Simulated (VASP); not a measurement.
Cost and result of VASP (PAW) for the bulk modulus of AlSb (zinc blende). Static lattice, third-order Birch-Murnaghan fit over five volumes. The cost counts the five points of the equation of state, each on the mesh and cut-off of its row, so the ratios hold those differences too. With PBE it took about 50 core-seconds. The timings are rough (shared machines, no repeats); factors under 2 mean little.

Unless said otherwise, spin-orbit coupling is left out, though it shifts the bands of the heavy elements here.

Measured: 58.2 GPa (as given by Cormac Toher et al., Physical Review Materials (2017), arXiv:1611.05714).

```csv
level,k-mesh,cut-off (eV),bulk modulus (GPa),error (%),cost over PBE
LDA,8×8×8,520,56.6,-2.8,within a factor of 2
RPBE,7×7×7,520,46.3,-20.4,within a factor of 2
PBE,7×7×7,520,49.6,-14.8,reference
PBE-D3(BJ),8×8×8,520,54.5,-6.4,within a factor of 2
PBEsol,8×8×8,520,53.9,-7.5,within a factor of 2
optB88-vdW,7×7×7,520,50.3,-13.6,about 4 times
r2SCAN,7×7×7,520,56.0,-3.8,about 5 times
SCAN,7×7×7,520,56.3,-3.3,about 7 times
revTPSS,7×7×7,520,(withheld),(withheld),about 7 times
```

Task: What belongs in the gaps?

Result: 
- revTPSS, bulk modulus (GPa): 53.7
- revTPSS, error (%): -7.7

Left out are levels that failed, ran on another kind of processor or have no fit band path; at most nine are shown.

The compound is AlSb in the zinc blende structure.
